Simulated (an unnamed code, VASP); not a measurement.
# Cross-check of ZnP2O6 (C2/c) between VASP and the unnamed code

Aim: how closely do two programs agree when they are given the same cell, functional and k mesh? The cell is taken from a series of runs on this material, whose earlier steps may have relaxed, scaled, displaced or heated it; both programs get it as it stands.

Main program and level: unnamed code; plane waves, with VASP 6.6.1 beside it; LDA.

**1. The starting structure**

It takes space group C2/c (No. 15, monoclinic). The conventional cell has a = 9.735 Å, b = 8.861 Å, c = 4.967 Å, α = 90.00°, β = 108.27°, γ = 90.00°. Nearest to Zn lie 6 O at 2.01 to 2.21 Å. P has 4 O at 1.48 to 1.60 Å nearest. Nearest to O lie 1 P at 1.48 Å and 1 Zn at 2.01 Å. Nearest to O lie 1 P at 1.50 Å and 2 Zn at 2.05 to 2.21 Å. Nearest to O lie 2 P at 1.59 to 1.60 Å. Farther neighbours and most contacts between anions are not listed.

**2. VASP: relaxation of cell and atoms, LDA**

The relaxed volume is the usual yardstick between codes: in a stiff, nearly cubic crystal its relative difference is about their pressure difference at one cell divided by the bulk modulus.

Lines of VASP's logs that name or quote its potential files are left out.

Input file INCAR:

```
SYSTEM = ZnP2O6
PREC = Accurate
ENCUT = 600
EDIFF = 1E-07
NELM = 120
ISMEAR = -1
SIGMA = 0.01
LREAL = .FALSE.
ALGO = Normal
GGA = PW92
NBANDS = 76
LORBIT = 11
LWAVE = .FALSE.
LCHARG = .FALSE.
ISIF = 3
IBRION = 2
NSW = 80
EDIFFG = -0.005
LASPH = .TRUE.
GGA_COMPAT = .FALSE.
NELMIN = 4
EFERMI = MIDGAP
KPAR = 4
```

Input file POSCAR:

```
ZnP2O6
1.0
    4.8672850000     -4.4307080000      0.0000000000
    4.8672850000      4.4307080000      0.0000000000
   -1.5575950000      0.0000000000      4.7167120000
Zn P O
2 4 12
Direct
    0.8830353975      0.1169645511      0.2500000000
    0.1169646025      0.8830353461      0.7500000000
    0.8029992516      0.6233256582      0.2408139399
    0.3766742904      0.1970006970      0.2591860601
    0.1970007484      0.3766742390      0.7591860601
    0.6233257096      0.8029992002      0.7408139399
    0.8923884563      0.4070411421      0.1909172110
    0.5929588065      0.1076114923      0.3090827890
    0.1076115437      0.5929587551      0.8090827890
    0.4070411935      0.8923884049      0.6909172110
    0.9480394027      0.8012722884      0.3412044238
    0.1987276602      0.0519605459      0.1587955762
    0.3451693154      0.3579428434      0.5407427886
    0.6420571052      0.6548306332      0.9592572114
    0.6548306846      0.6420570539      0.4592572114
    0.3579428947      0.3451692640      0.0407427886
    0.8012723398      0.9480393513      0.8412044238
    0.0519605973      0.1987276088      0.6587955762
```

Input file KPOINTS:

```
Automatic mesh
0
Gamma
4 4 6
0 0 0
```

The projector-augmented-wave data sets are Zn, P and O (LDA family, release 64).

Run with:

```console
$ mpirun -np 4 vasp_std
```

Numbers of over 12 decimals in the logs are rounded to 6 here.

Log:

```text
[banner, memory and clock lines left out]
running    4 mpi-ranks, on    1 nodes
 distrk:  each k-point on    1 cores,    4 groups
 distr:  one band on    1 cores,    1 groups

 POSCAR found type information on POSCAR ZnP O
 POSCAR found :  3 types and      18 ions
|                                                                             |
|               ----> ADVICE to this user running VASP <----                  |
|                                                                             |
|     You have a (more or less) 'large supercell' and for larger cells it     |
|     might be more efficient to use real-space projection operators.         |
|     Therefore, try LREAL= Auto in the INCAR file.                           |
|     Mind: For very accurate calculation, you might also keep the            |
|     reciprocal projection scheme (i.e. LREAL=.FALSE.).                      |
|                                                                             |

|                                                                             |
|               ----> ADVICE to this user running VASP <----                  |
|                                                                             |
|     You enforced a specific xc type in the INCAR file but a different       |
|     [... a line on the potential file left out ...]
|     I HOPE YOU KNOW WHAT YOU ARE DOING!                                     |
|                                                                             |

 LDA part: xc-table for (Slater(with rela. corr.)+PW92), standard interpolation
 POSCAR, INCAR and KPOINTS ok, starting setup
 FFT: planning ... GRIDC
 FFT: planning ... GRID_SOFT
 FFT: planning ... GRID
 WAVECAR not read
 entering main loop
       N       E                     dE             d eps       ncg     rms          rms(c)
DAV:   1     0.145637879175E+04    0.14564E+04   -0.60162E+04  5168   0.187E+03
DAV:   2     0.552123460735E+02   -0.14012E+04   -0.13177E+04  5736   0.488E+02
DAV:   3    -0.142490876905E+03   -0.19770E+03   -0.19466E+03  5584   0.196E+02
DAV:   4    -0.151353531811E+03   -0.88627E+01   -0.87777E+01  6504   0.447E+01
DAV:   5    -0.151523024143E+03   -0.16949E+00   -0.16883E+00  6472   0.623E+00    0.468E+01
DAV:   6    -0.134374011507E+03    0.17149E+02   -0.53876E+01  7504   0.498E+01    0.247E+01
DAV:   7    -0.134688487299E+03   -0.31448E+00   -0.10184E+01  6000   0.126E+01    0.829E+00
DAV:   8    -0.134540013349E+03    0.14847E+00   -0.13038E+00  7152   0.133E+01    0.273E+00
DAV:   9    -0.134494303065E+03    0.45710E-01   -0.23199E-01  7592   0.903E+00    0.105E+00
DAV:  10    -0.134495447382E+03   -0.11443E-02   -0.62166E-02  7504   0.148E+00    0.538E-01
DAV:  11    -0.134494343444E+03    0.11039E-02   -0.11007E-02  7472   0.129E+00    0.253E-01
DAV:  12    -0.134494417265E+03   -0.73821E-04   -0.21047E-03  6688   0.219E-01    0.780E-02
DAV:  13    -0.134494412381E+03    0.48841E-05   -0.30421E-04  7184   0.443E-01    0.406E-02
DAV:  14    -0.134494394509E+03    0.17871E-04   -0.12568E-04  8192   0.202E-01    0.845E-03
DAV:  15    -0.134494397153E+03   -0.26439E-05   -0.27041E-05  7664   0.342E-02    0.732E-03
DAV:  16    -0.134494396538E+03    0.61510E-06   -0.64973E-06  7656   0.330E-02    0.182E-03
DAV:  17    -0.134494396665E+03   -0.12709E-06   -0.10729E-06  7240   0.886E-03    0.100E-03
DAV:  18    -0.134494396671E+03   -0.61718E-08   -0.78990E-08  3312   0.444E-03
   1 F= -.13449440E+03 E0= -.13449440E+03  d E =-.134494E+03
[... from here on, the cycles between the ionic steps are left out ...]
  47 F= -.13458997E+03 E0= -.13458997E+03  d E =-.451885E-04
  48 F= -.13458999E+03 E0= -.13458999E+03  d E =-.189370E-04
  49 F= -.13459001E+03 E0= -.13459001E+03  d E =-.373390E-04
  50 F= -.13459003E+03 E0= -.13459003E+03  d E =-.190900E-04
  51 F= -.13459004E+03 E0= -.13459004E+03  d E =-.285034E-04
  52 F= -.13459006E+03 E0= -.13459006E+03  d E =-.185152E-04
  53 F= -.13459007E+03 E0= -.13459007E+03  d E =-.288860E-04
  54 F= -.13459007E+03 E0= -.13459007E+03  d E =-.289025E-04
  55 F= -.13459007E+03 E0= -.13459007E+03  d E =-.316194E-04
  56 F= -.13459007E+03 E0= -.13459007E+03  d E =-.387594E-05
  57 F= -.13459007E+03 E0= -.13459007E+03  d E =-.636668E-05
 curvature:  -0.38 expect dE=-0.793E-05 dE for cont linesearch -0.131E-08
 trial: gam= 0.99222 g(F)=  0.184E-04 g(S)=  0.276E-05 ort =-0.401E-06 (trialstep = 0.226E+00)
 search vector abs. value=  0.657E-04
 bond charge predicted
       N       E                     dE             d eps       ncg     rms          rms(c)
DAV:   1    -0.134590077938E+03   -0.29423E-05   -0.74521E-04  5168   0.118E-01    0.674E-03
DAV:   2    -0.134590079135E+03   -0.11970E-05   -0.17633E-05  6568   0.193E-02    0.366E-03
DAV:   3    -0.134590078961E+03    0.17409E-06   -0.32613E-07  5288   0.327E-03    0.213E-03
DAV:   4    -0.134590078870E+03    0.91044E-07   -0.16722E-07  3868   0.371E-03
  58 F= -.13459008E+03 E0= -.13459008E+03  d E =-.387655E-05
 ZBRENT: can't locate minimum, use default step
 trial-energy change:   -0.000004  1 .order   -0.000004   -0.000005   -0.000004
 step:   0.9041(harm=  0.9148)  dis= 0.00051  next Energy=  -134.590084 (dE=-0.948E-05)
 reached required accuracy - stopping structural energy minimisation
```

From OUTCAR (step 2):

```text
ion  position               nearest neighbor table
   1  0.883  0.117  0.250-   7 2.01   8 2.01  17 2.05  18 2.05  11 2.21  12 2.21
   2  0.117  0.883  0.750-   9 2.01  10 2.01  11 2.05  12 2.05  17 2.21  18 2.21
   3  0.803  0.623  0.241-   7 1.48  11 1.50  14 1.59  15 1.60   6 2.95   6 2.95
   4  0.377  0.197  0.259-   8 1.48  12 1.50  13 1.59  16 1.60   5 2.95   5 2.95
   5  0.197  0.377  0.759-   9 1.48  18 1.50  16 1.59  13 1.60   4 2.95   4 2.95
   6  0.623  0.803  0.741-  10 1.48  17 1.50  15 1.59  14 1.60   3 2.95   3 2.95
   7  0.892  0.407  0.191-   3 1.48   1 2.01
   8  0.593  0.108  0.309-   4 1.48   1 2.01
   9  0.108  0.593  0.809-   5 1.48   2 2.01
  10  0.407  0.892  0.691-   6 1.48   2 2.01
  11  0.948  0.801  0.341-   3 1.50   2 2.05   1 2.21
  12  0.199  0.052  0.159-   4 1.50   2 2.05   1 2.21
  13  0.345  0.358  0.541-   4 1.59   5 1.60
  14  0.642  0.655  0.959-   3 1.59   6 1.60
  15  0.655  0.642  0.459-   6 1.59   3 1.60
  16  0.358  0.345  0.041-   5 1.59   4 1.60
  17  0.801  0.948  0.841-   6 1.50   1 2.05   2 2.21
  18  0.052  0.199  0.659-   5 1.50   1 2.05   2 2.21

  LATTYP: Found a base centered monoclinic cell.
 ALAT       =     9.7345700000
 B/A-ratio  =     0.9103037936
 C/A-ratio  =     0.5102680556
 COS(beta)  =    -0.3135735271

 Subroutine GETGRP returns: Found  4 space group operations
 (whereof  2 operations were pure point group operations)

The static configuration has the point symmetry S_2 .
 The point group associated with its full space group is C_2h.

 Found     34 irreducible k-points:

   k-points           NKPTS =     34   k-points in BZ     NKDIM =     34   number of bands    NBANDS=     76

   dimension x,y,z NGX =    54 NGY =   54 NGZ =   40
   dimension x,y,z NGXF=   108 NGYF=  108 NGZF=   80

   ENCUT  =  600.0 eV  44.10 Ry    6.64 a.u.  13.15 13.15  9.92*2*pi/ulx,y,z

   NELECT =     116.0000    total number of electrons

 k-points in reciprocal lattice and weights: Automatic mesh
   0.00000000  0.00000000  0.00000000       0.010
   0.25000000  0.00000000 -0.00000000       0.042
   0.50000000  0.00000000 -0.00000000       0.021
   0.25000000  0.25000000 -0.00000000       0.021
   0.50000000  0.25000000 -0.00000000       0.042
  -0.25000000  0.25000000  0.00000000       0.021
   0.50000000  0.50000000 -0.00000000       0.010
   0.00000000  0.00000000  0.16666667       0.021
   0.25000000  0.00000000  0.16666667       0.042
[...]
-0.25000000  0.25000000  0.50000000       0.021
   0.50000000  0.50000000  0.50000000       0.010

 average (electrostatic) potential at core
       1 -35.0619       2 -35.0619       3 -88.5033       4 -88.5033       5 -88.5033
       6 -88.5033       7 -72.7324       8 -72.7324       9 -72.7324      10 -72.7324
      11 -73.0020      12 -73.0020      13 -74.5293      14 -74.5293      15 -74.5293
      16 -74.5293      17 -73.0020      18 -73.0020

 E-fermi :   4.3004

 k-point     1 :       0.0000    0.0000    0.0000
  band No.  band energies     occupation
    ...
     54       1.0131      2.00000
     55       1.0310      2.00000
     56       1.0694      2.00000
     57       1.5281      2.00000
     58       1.7143      2.00000
     59       6.8527      0.00000
     60       8.4755      0.00000
     61       8.9244      0.00000
     62       9.3483      0.00000
     63      10.4309      0.00000
    ...

 k-point     2 :       0.2500    0.0000   -0.0000
  band No.  band energies     occupation
    ...
     54       1.0611      2.00000
     55       1.0999      2.00000
     56       1.3098      2.00000
     57       1.5502      2.00000
     58       1.6882      2.00000
     59       7.3104      0.00000
     60       8.4864      0.00000
     61       8.8885      0.00000
     62       9.3321      0.00000
     63      10.0816      0.00000
    ...

 k-point     3 :       0.5000    0.0000   -0.0000
  band No.  band energies     occupation
    ...
     54       1.1982      2.00000
     55       1.3153      2.00000
     56       1.4163      2.00000
     57       1.5617      2.00000
     58       1.6807      2.00000
     59       8.1589      0.00000
     60       8.3052      0.00000
     61       8.8208      0.00000
     62       9.1225      0.00000
     63       9.8688      0.00000
    ...

  Total       -0.0162853      0.0032017     -0.0112056      0.0000000      0.0000000     -0.0017883
  in kB       -0.1330935      0.0261660     -0.0915790      0.0000000      0.0000000     -0.0146150
  external PRESSURE =      -0.0661688 kB  Pullay stress =       0.0000000 kB

  energy-cutoff  :      600.00
  volume of cell :      196.04
      direct lattice vectors                 reciprocal lattice vectors
     4.802916096 -4.355940092 -0.010386077     0.104177751 -0.114785784  0.034372692
     4.802916096  4.355940092 -0.010386077     0.104177751  0.114785784  0.034372692
    -1.546967006  0.000000000  4.688592401     0.000461545  0.000000000  0.213435912

 POSITION                                       TOTAL-FORCE (eV/Angst)
 -----------------------------------------------------------------------------------
      4.41617     -3.36671      1.16176        -0.000000     -0.002240      0.000000
      3.64269      3.36671      3.50606        -0.000000      0.002240      0.000000
      6.47950     -0.79614      1.09971         0.003959      0.000576      0.002224
      2.35285     -0.79614      1.22382        -0.003959      0.000576     -0.002224
      1.57936      0.79614      3.56811        -0.003959     -0.000576     -0.002224
      5.70602      0.79614      3.44400         0.003959     -0.000576      0.002224
      5.94814     -2.15536      0.87611         0.000227      0.001898      0.001823
      2.88421     -2.15536      1.44742        -0.000227      0.001898     -0.001823
      2.11072      2.15536      3.79171        -0.000227     -0.001898     -0.001823
      5.17466      2.15536      3.22040         0.000227     -0.001898      0.001823
      7.89401     -0.64545      1.57314        -0.002531     -0.000928     -0.002020
      0.93833     -0.64545      0.75039         0.002531     -0.000928      0.002020
      2.55003      0.04881      2.55030         0.000029     -0.003214      0.001494
      4.73535      0.04881      4.46182        -0.000029     -0.003214     -0.001494
      5.50884     -0.04881      2.11752        -0.000029      0.003214     -0.001494
      3.32351     -0.04881      0.20601         0.000029      0.003214      0.001494
      7.12053      0.64545      3.91743        -0.002531      0.000928     -0.002020
      0.16485      0.64545      3.09468         0.002531      0.000928      0.002020
 -----------------------------------------------------------------------------------
    total drift:                                0.002399      0.001415      0.000116

  FREE ENERGIE OF THE ION-ELECTRON SYSTEM (eV)
  ---------------------------------------------------
  free  energy   TOTEN  =      -134.5900788699 eV

  energy  without entropy=     -134.5900788699  energy(sigma->0) =     -134.59007887

 reached required accuracy - stopping structural energy minimisation

 total charge
# of ion       s       p       d       tot
------------------------------------------
    1        0.379   0.445   9.953  10.778
    2        0.379   0.445   9.953  10.778
    3        0.912   1.533   0.000   2.445
    4        0.912   1.533   0.000   2.445
    5        0.912   1.533   0.000   2.445
    6        0.912   1.533   0.000   2.445
    7        1.553   3.615   0.000   5.168
    8        1.553   3.615   0.000   5.168
    9        1.553   3.615   0.000   5.168
   10        1.553   3.615   0.000   5.168
   11        1.554   3.609   0.000   5.163
   12        1.554   3.609   0.000   5.163
   13        1.543   3.690   0.000   5.233
   14        1.543   3.690   0.000   5.233
   15        1.543   3.690   0.000   5.233
   16        1.543   3.690   0.000   5.233
   17        1.554   3.609   0.000   5.163
   18        1.554   3.609   0.000   5.163
--------------------------------------------------
tot         23.009  50.675  19.906  93.590

[... 3 further parts left out ...]
```

CONTCAR:

```
ZnP2O6
   1.00000000000000
     4.8029160964065269   -4.3559400915626210   -0.0103860770411196
     4.8029160964065269    4.3559400915626210   -0.0103860770411196
    -1.5469670055392777    0.0000000000000000    4.6885924007157573
  Zn              P               O
     2     4    12
Direct
     0.8864500757831150    0.1135498728168846    0.2500000000000000
     0.1135499242168853    0.8864500243831143    0.7500000000000000
     0.8042053228025756    0.6214345630701692    0.2377075560405495
     0.3785653855298298    0.1957946257974235    0.2622924439594507
     0.1957946771974242    0.3785653341298362    0.7622924439594503
     0.6214346144701699    0.8042052714025749    0.7377075560405497
     0.8971824436492775    0.4023738272740102    0.1897383234642846
     0.5976261213259895    0.1028175049507222    0.3102616765357155
     0.1028175563507229    0.5976260699259888    0.8102616765357152
     0.4023738786740109    0.8971823922492768    0.6897383234642848
     0.9505421797060644    0.8023650575724942    0.3394072571990770
     0.1976348910275052    0.0494577688939351    0.1605927428009229
     0.3477145396068859    0.3589192211845786    0.5455028193916891
     0.6410807274154205    0.6522854089931135    0.9544971806083109
     0.6522854603931142    0.6410806761154145    0.4544971806083107
     0.3589192724845847    0.3477144882068852    0.0455028193916893
     0.8023651089724949    0.9505421283060637    0.8394072571990769
     0.0494578202939358    0.1976348396275045    0.6605927428009231
```

The run keeps the 4 symmetry operations of its start, so it cannot find a distortion of lower symmetry.

[end of part 1 of 2]

[Lines on the potential files, build, host, timing and source positions are cut from VASP's logs without a mark.]

[Logs are printed without paths, hosts, clocks, repeated set-up lines and the standing remarks that a program may print on its own settings, such as how far it seeks lower states.]

[Hosts, paths, dates, database ids (printed as entryN), source tags and the programs' standing remarks are cut or masked in the printed files.]

[VASP runs that did not converge can be left out without a line of their own.]
